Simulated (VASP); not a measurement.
## LaB6: the relaxed cell at several levels

Which functional gives the lattice of LaB6 as experiment finds it, and is a dearer one worth its cost? The levels: PBE, LDA, r2SCAN and PBE + D3(BJ). The start is a cell from a database of measured crystal structures.

Method: PBE; plane waves and PAW (La, B), in the first sound run; inputs show where later runs differ, in VASP 6.6.1.

The experiments to compare with:

For LaB6, cubic hexaboride (NIST SRM 660b reference powder, 300 K), “Magnetostriction of AlFe2B2 in High Magnetic Fields” (2020, arxiv:2008.00057) gives, by powder XRD, LeBail fit: lattice constant a (a at zero magnetic field) 4.157 ± 0.0001 Å [LaB6 is also the reference standard used to calibrate the diffraction geometry, so the …].

### Step 1. The structure

Before any relaxation, the start is as follows. It takes space group Pm-3m (No. 221, cubic). Conventional cell: a = 4.157 Å, b = 4.157 Å, c = 4.157 Å, α = 90.00°, β = 90.00°, γ = 90.00°. Nearest to La lie 24 B at 3.05 Å. Nearest to B lie 6 B at 1.65 to 2.51 Å and 4 La at 3.05 Å. Farther neighbours are not listed.

### Step 2. Relaxation with PBE

Properties are meant for the cell that this level of theory prefers, so cell and atoms are relaxed first (ISIF = 3) until forces and stress are small; EDIFFG sets the threshold. PBE, the usual starting point, adds the gradient of the density.

File INCAR:

```
SYSTEM = LaB6
PREC = Accurate
ENCUT = 520
EDIFF = 1E-06
NELM = 100
ISMEAR = -1
SIGMA = 0.05
LREAL = .FALSE.
ALGO = Normal
GGA = PE
NBANDS = 21
LASPH = .TRUE.
LORBIT = 11
LWAVE = .FALSE.
LCHARG = .FALSE.
KPAR = 2
IBRION = 2
NSW = 60
ISIF = 3
EDIFFG = -0.01
```

File POSCAR:

```
LaB6
1.0
    4.1570600000      0.0000000000      0.0000000000
    0.0000000000      4.1570600000      0.0000000000
    0.0000000000      0.0000000000      4.1570600000
La B
1 6
Direct
    0.0000000000      0.0000000000      0.0000000000
    0.1985300000      0.5000000000      0.5000000000
    0.5000000000      0.1985300000      0.5000000000
    0.8014700000      0.5000000000      0.5000000000
    0.5000000000      0.8014700000      0.5000000000
    0.5000000000      0.5000000000      0.1985300000
    0.5000000000      0.5000000000      0.8014700000
```

File KPOINTS:

```
Automatic mesh
0
Gamma
7 7 7
0 0 0
```

PAW data sets: La and B (PBE family, release 64).

The run is started by

```
> mpirun -np 2 vasp_std
```

Log:

```text
[banner, memory and clock lines left out]
running    2 mpi-ranks, on    1 nodes
 distrk:  each k-point on    1 cores,    2 groups
 distr:  one band on    1 cores,    1 groups

 POSCAR found type information on POSCAR LaB
 POSCAR found :  2 types and       7 ions
 LDA part: xc-table for (Slater+PW92), standard interpolation
 POSCAR, INCAR and KPOINTS ok, starting setup
 FFT: planning ... GRIDC
 FFT: planning ... GRID_SOFT
 FFT: planning ... GRID
 WAVECAR not read
 entering main loop
       N       E                     dE             d eps       ncg     rms          rms(c)
DAV:   1     0.224661597002E+03    0.22466E+03   -0.11173E+04   864   0.177E+03
DAV:   2    -0.940959764319E+01   -0.23407E+03   -0.20800E+03  1000   0.299E+02
DAV:   3    -0.519483233471E+02   -0.42539E+02   -0.39497E+02  1267   0.151E+02
DAV:   4    -0.533457248861E+02   -0.13974E+01   -0.13910E+01  1494   0.283E+01
DAV:   5    -0.534107271224E+02   -0.65002E-01   -0.64824E-01  1277   0.457E+00    0.906E+00
DAV:   6    -0.493539181594E+02    0.40568E+01   -0.99876E+00  1329   0.177E+01    0.462E+00
DAV:   7    -0.490694847608E+02    0.28443E+00   -0.45263E+00  1464   0.111E+01    0.191E+00
DAV:   8    -0.492023451623E+02   -0.13286E+00   -0.23829E+00  1435   0.143E+01    0.151E+00
DAV:   9    -0.490528314053E+02    0.14951E+00   -0.36995E-01  1451   0.482E+00    0.743E-01
DAV:  10    -0.490312986717E+02    0.21533E-01   -0.30315E-01  1475   0.433E+00    0.238E-01
DAV:  11    -0.490300013945E+02    0.12973E-02   -0.17529E-02  1384   0.122E+00    0.129E-01
DAV:  12    -0.490297558772E+02    0.24552E-03   -0.84934E-04  1510   0.208E-01    0.894E-02
DAV:  13    -0.490293407993E+02    0.41508E-03   -0.26100E-03  1472   0.446E-01    0.646E-03
DAV:  14    -0.490293496972E+02   -0.88979E-05   -0.10544E-04  1344   0.790E-02    0.284E-03
DAV:  15    -0.490293502608E+02   -0.56357E-06   -0.40708E-06  1360   0.146E-02
   1 F= -.49029350E+02 E0= -.49021785E+02  d E =-.490294E+02
 curvature:   0.00 expect dE= 0.000E+00 dE for cont linesearch  0.000E+00
 trial: gam= 0.00000 g(F)=  0.280E-01 g(S)=  0.113E-02 ort = 0.000E+00 (trialstep = 0.100E+01)
 search vector abs. value=  0.291E-01
 bond charge predicted
       N       E                     dE             d eps       ncg     rms          rms(c)
DAV:   1    -0.490195807478E+02    0.97689E-02   -0.21709E+00  1000   0.836E+00    0.559E-01
DAV:   2    -0.490173497049E+02    0.22310E-02   -0.10488E-01  1422   0.279E+00    0.302E-01
DAV:   3    -0.490140436767E+02    0.33060E-02   -0.25188E-02  1344   0.930E-01    0.687E-02
DAV:   4    -0.490139303179E+02    0.11336E-03   -0.47991E-03  1457   0.579E-01    0.617E-02
DAV:   5    -0.490138420060E+02    0.88312E-04   -0.54219E-04  1419   0.171E-01    0.117E-02
DAV:   6    -0.490138440808E+02   -0.20748E-05   -0.39646E-05  1191   0.435E-02    0.677E-03
DAV:   7    -0.490138450073E+02   -0.92653E-06   -0.89028E-06  1361   0.208E-02
   2 F= -.49013845E+02 E0= -.49005492E+02  d E =0.155053E-01
 trial-energy change:    0.015505  1 .order    0.015595   -0.029098    0.060288
 step:   0.3269(harm=  0.3255)  dis= 0.00490  next Energy=   -49.034109 (dE=-0.476E-02)
 bond charge predicted
       N       E                     dE             d eps       ncg     rms          rms(c)
DAV:   1    -0.490365986695E+02   -0.22755E-01   -0.98539E-01  1000   0.565E+00    0.373E-01
DAV:   2    -0.490357082699E+02    0.89040E-03   -0.47980E-02  1393   0.189E+00    0.202E-01
DAV:   3    -0.490341553814E+02    0.15529E-02   -0.10058E-02  1320   0.575E-01    0.427E-02
DAV:   4    -0.490341327955E+02    0.22586E-04   -0.15588E-03  1404   0.322E-01    0.385E-02
DAV:   5    -0.490341026485E+02    0.30147E-04   -0.21914E-04  1387   0.103E-01    0.788E-03
DAV:   6    -0.490341007817E+02    0.18669E-05   -0.20939E-05  1248   0.322E-02    0.430E-03
DAV:   7    -0.490341001211E+02    0.66051E-06   -0.20916E-06  1125   0.114E-02
   3 F= -.49034100E+02 E0= -.49026253E+02  d E =-.474986E-02
 curvature:  -0.16 expect dE=-0.204E-06 dE for cont linesearch -0.663E-08
 trial: gam=-0.00114 g(F)=  0.377E-09 g(S)=  0.125E-05 ort = 0.344E-04 (trialstep = 0.865E+00)
 search vector abs. value=  0.121E-05
 reached required accuracy - stopping structural energy minimisation
```

It took 28 s on 2 MPI ranks of Intel Xeon 6975P-C (Granite Rapids), shared host; peak memory 0.38 GiB; 50 s of CPU time.

Lines that name or quote the potential files are left out of all logs, and their timing lines are given in words.

From OUTCAR (step 2):

```text
ion  position               nearest neighbor table
   1  0.000  0.000  0.000-
   2  0.199  0.500  0.500-   4 1.65   3 1.77   5 1.77   6 1.77   7 1.77
   3  0.500  0.199  0.500-   5 1.65   4 1.77   2 1.77   6 1.77   7 1.77
   4  0.801  0.500  0.500-   2 1.65   3 1.77   5 1.77   6 1.77   7 1.77
   5  0.500  0.801  0.500-   3 1.65   2 1.77   4 1.77   6 1.77   7 1.77
   6  0.500  0.500  0.199-   7 1.65   3 1.77   4 1.77   5 1.77   2 1.77
   7  0.500  0.500  0.801-   6 1.65   3 1.77   4 1.77   5 1.77   2 1.77

  LATTYP: Found a simple cubic cell.
 ALAT       =     4.1570600000

 Subroutine GETGRP returns: Found 48 space group operations
 (whereof 48 operations were pure point group operations)

The static configuration has the point symmetry O_h .

 Found     20 irreducible k-points:

   k-points           NKPTS =     20   k-points in BZ     NKDIM =     20   number of bands    NBANDS=     21

   dimension x,y,z NGX =    32 NGY =   32 NGZ =   32
   dimension x,y,z NGXF=    64 NGYF=   64 NGZF=   64

   ENCUT  =  520.0 eV  38.22 Ry    6.18 a.u.   7.73  7.73  7.73*2*pi/ulx,y,z

   NELECT =      29.0000    total number of electrons

 k-points in reciprocal lattice and weights: Automatic mesh
   0.00000000  0.00000000  0.00000000       0.003
   0.14285714  0.00000000  0.00000000       0.017
   0.28571429  0.00000000  0.00000000       0.017
   0.42857143  0.00000000  0.00000000       0.017
   0.14285714  0.14285714  0.00000000       0.035
   0.28571429  0.14285714  0.00000000       0.070
   0.42857143  0.14285714  0.00000000       0.070
   0.28571429  0.28571429  0.00000000       0.035
   0.42857143  0.28571429  0.00000000       0.070
[...]
0.42857143  0.42857143  0.28571429       0.070
   0.42857143  0.42857143  0.42857143       0.023

 average (electrostatic) potential at core
       1 -95.8479       2 -24.0179       3 -24.0179       4 -24.0179       5 -24.0179
       6 -24.0179       7 -24.0179

 E-fermi :   8.5984

 k-point     1 :       0.0000    0.0000    0.0000
  band No.  band energies     occupation
    ...
     10       1.6090      2.00000
     11       1.6090      2.00000
     12       6.7154      2.00000
     13       6.7154      2.00000
     14       6.7154      2.00000
     15       8.7897      0.04270
     16       8.7897      0.04270
     17       8.7897      0.04270
     18      10.0831      0.00000
     19      10.0831      0.00000
    ...

 k-point     2 :       0.1429    0.0000    0.0000
  band No.  band energies     occupation
    ...
     11       2.7092      2.00000
     12       6.2025      2.00000
     13       6.2025      2.00000
     14       6.7797      2.00000
     15       7.9592      1.99999
     16       9.3584      0.00000
     17       9.3584      0.00000
     18      10.1327      0.00000
     19      10.4401      0.00000
     20      10.4567      0.00000
    ...

 k-point     3 :       0.2857    0.0000    0.0000
  band No.  band energies     occupation
    ...
     11       4.1633      2.00000
     12       5.5253      2.00000
     13       5.5253      2.00000
     14       6.8732      2.00000
     15       6.9360      2.00000
     16       9.9650      0.00000
     17       9.9650      0.00000
     18      10.1432      0.00000
     19      10.5336      0.00000
     20      10.6252      0.00000
    ...

  Total       -0.0077880     -0.0077880     -0.0077880      0.0000000      0.0000000     -0.0000000
  in kB       -0.1739651     -0.1739651     -0.1739651      0.0000000      0.0000000     -0.0000000
  external PRESSURE =      -0.1739651 kB  Pullay stress =       0.0000000 kB

  energy-cutoff  :      520.00
  volume of cell :       71.73
      direct lattice vectors                 reciprocal lattice vectors
     4.154869322 -0.000000000 -0.000000000     0.240681456  0.000000000  0.000000000
    -0.000000000  4.154869322  0.000000000     0.000000000  0.240681456  0.000000000
    -0.000000000 -0.000000000  4.154869322     0.000000000 -0.000000000  0.240681456

 POSITION                                       TOTAL-FORCE (eV/Angst)
 -----------------------------------------------------------------------------------
     -0.00000     -0.00000      4.15487         0.000000      0.000000      0.000000
      0.82975      2.07743      2.07743        -0.000036      0.000000      0.000000
      2.07743      0.82975      2.07743         0.000000     -0.000036     -0.000000
      3.32512      2.07743      2.07743         0.000036      0.000000     -0.000000
      2.07743      3.32512      2.07743        -0.000000      0.000036      0.000000
      2.07743      2.07743      0.82975         0.000000      0.000000     -0.000036
      2.07743      2.07743      3.32512        -0.000000      0.000000      0.000036
 -----------------------------------------------------------------------------------
    total drift:                                0.000000      0.000000     -0.000000

  FREE ENERGIE OF THE ION-ELECTRON SYSTEM (eV)
  ---------------------------------------------------
  free  energy   TOTEN  =       -49.0341001211 eV

  energy  without entropy=      -49.0184049918  energy(sigma->0) =      -49.02625256

 reached required accuracy - stopping structural energy minimisation

 total charge
# of ion       s       p       d       f       tot
--------------------------------------------------
    1        1.992   5.660   0.630   0.230   8.511
    2        0.695   1.361   0.000   0.000   2.056
    3        0.695   1.361   0.000   0.000   2.056
    4        0.695   1.361   0.000   0.000   2.056
    5        0.695   1.361   0.000   0.000   2.056
    6        0.695   1.361   0.000   0.000   2.056
    7        0.695   1.361   0.000   0.000   2.056
--------------------------------------------------
tot          6.164  13.825   0.630   0.230  20.848

[... 3 further parts left out ...]
```

This run has no spin polarisation. Its electron count is odd, so without a moment it is a metal by construction. The run keeps the 48 symmetry operations of its start, so it cannot find a distortion of lower symmetry.

The steps of the relaxation:

```
step  energy less that of the first step (eV)  largest force (eV/Å)  pressure (GPa)  volume (Å³)
   1                                   0.0000                0.3108           -0.52        71.84
   2                                   0.0155                0.6424            1.15        71.49
   3                                  -0.0048                0.0000           -0.02        71.73
```

```
conventional cell, symmetrised  before  after  change
                         a (Å)   4.157  4.155  -0.1 %
                         b (Å)   4.157  4.155  -0.1 %
                         c (Å)   4.157  4.155  -0.1 %
              volume (Å³/atom)   10.26  10.25  -0.2 %
```

Final coordinates:

```cif
data_structure
_symmetry_space_group_name_H-M 'P 1'
_symmetry_Int_Tables_number 1
_cell_length_a 4.1549
_cell_length_b 4.1549
_cell_length_c 4.1549
_cell_angle_alpha 90.000
_cell_angle_beta 90.000
_cell_angle_gamma 90.000
_cell_volume 71.73
loop_
_atom_site_label
_atom_site_type_symbol
_atom_site_fract_x
_atom_site_fract_y
_atom_site_fract_z
_atom_site_occupancy
La1 La 0.00000 0.00000 0.00000 1
B2 B 0.19971 0.50000 0.50000 1
B3 B 0.50000 0.19971 0.50000 1
B4 B 0.80029 0.50000 0.50000 1
B5 B 0.50000 0.80029 0.50000 1
B6 B 0.50000 0.50000 0.19971 1
B7 B 0.50000 0.50000 0.80029 1
```

Numbers from this step:

- electrons: 29
- bands: 21
- irreducible k-points: 20
- symmetry operations: 48
- free energy (TOTEN): -49.03 eV
- energy at zero smearing: -49.03 eV
- Fermi energy: 8.598 eV
- pressure: -0.01740 GPa
- metallic: yes
- SCF cycles over all ionic steps: 29

It ends with forces under 0.001 eV/Å and a pressure of -0.02 GPa. The volume lies -0.2 % from that of the database's start, which holds the thermal and zero-point expansion of its experiment. The conventional cell has a = 4.155 Å.

[end of part 1 of 3]

[Lines on the potential files, build, host, timing and source positions are cut from VASP's logs without a mark.]

[Logs are printed without paths, hosts, clocks, repeated set-up lines and the standing remarks that a program may print on its own settings, such as how far it seeks lower states.]

[Hosts, paths, dates, database ids (printed as entryN), source tags and the programs' standing remarks are cut or masked in the printed files.]

[A measured line is paired with the nearest computed mode of its activity, which favours agreement.]

[In band tables of VASP the shares of atoms and orbitals are scaled to a sum of 1 inside the atoms' spheres.]
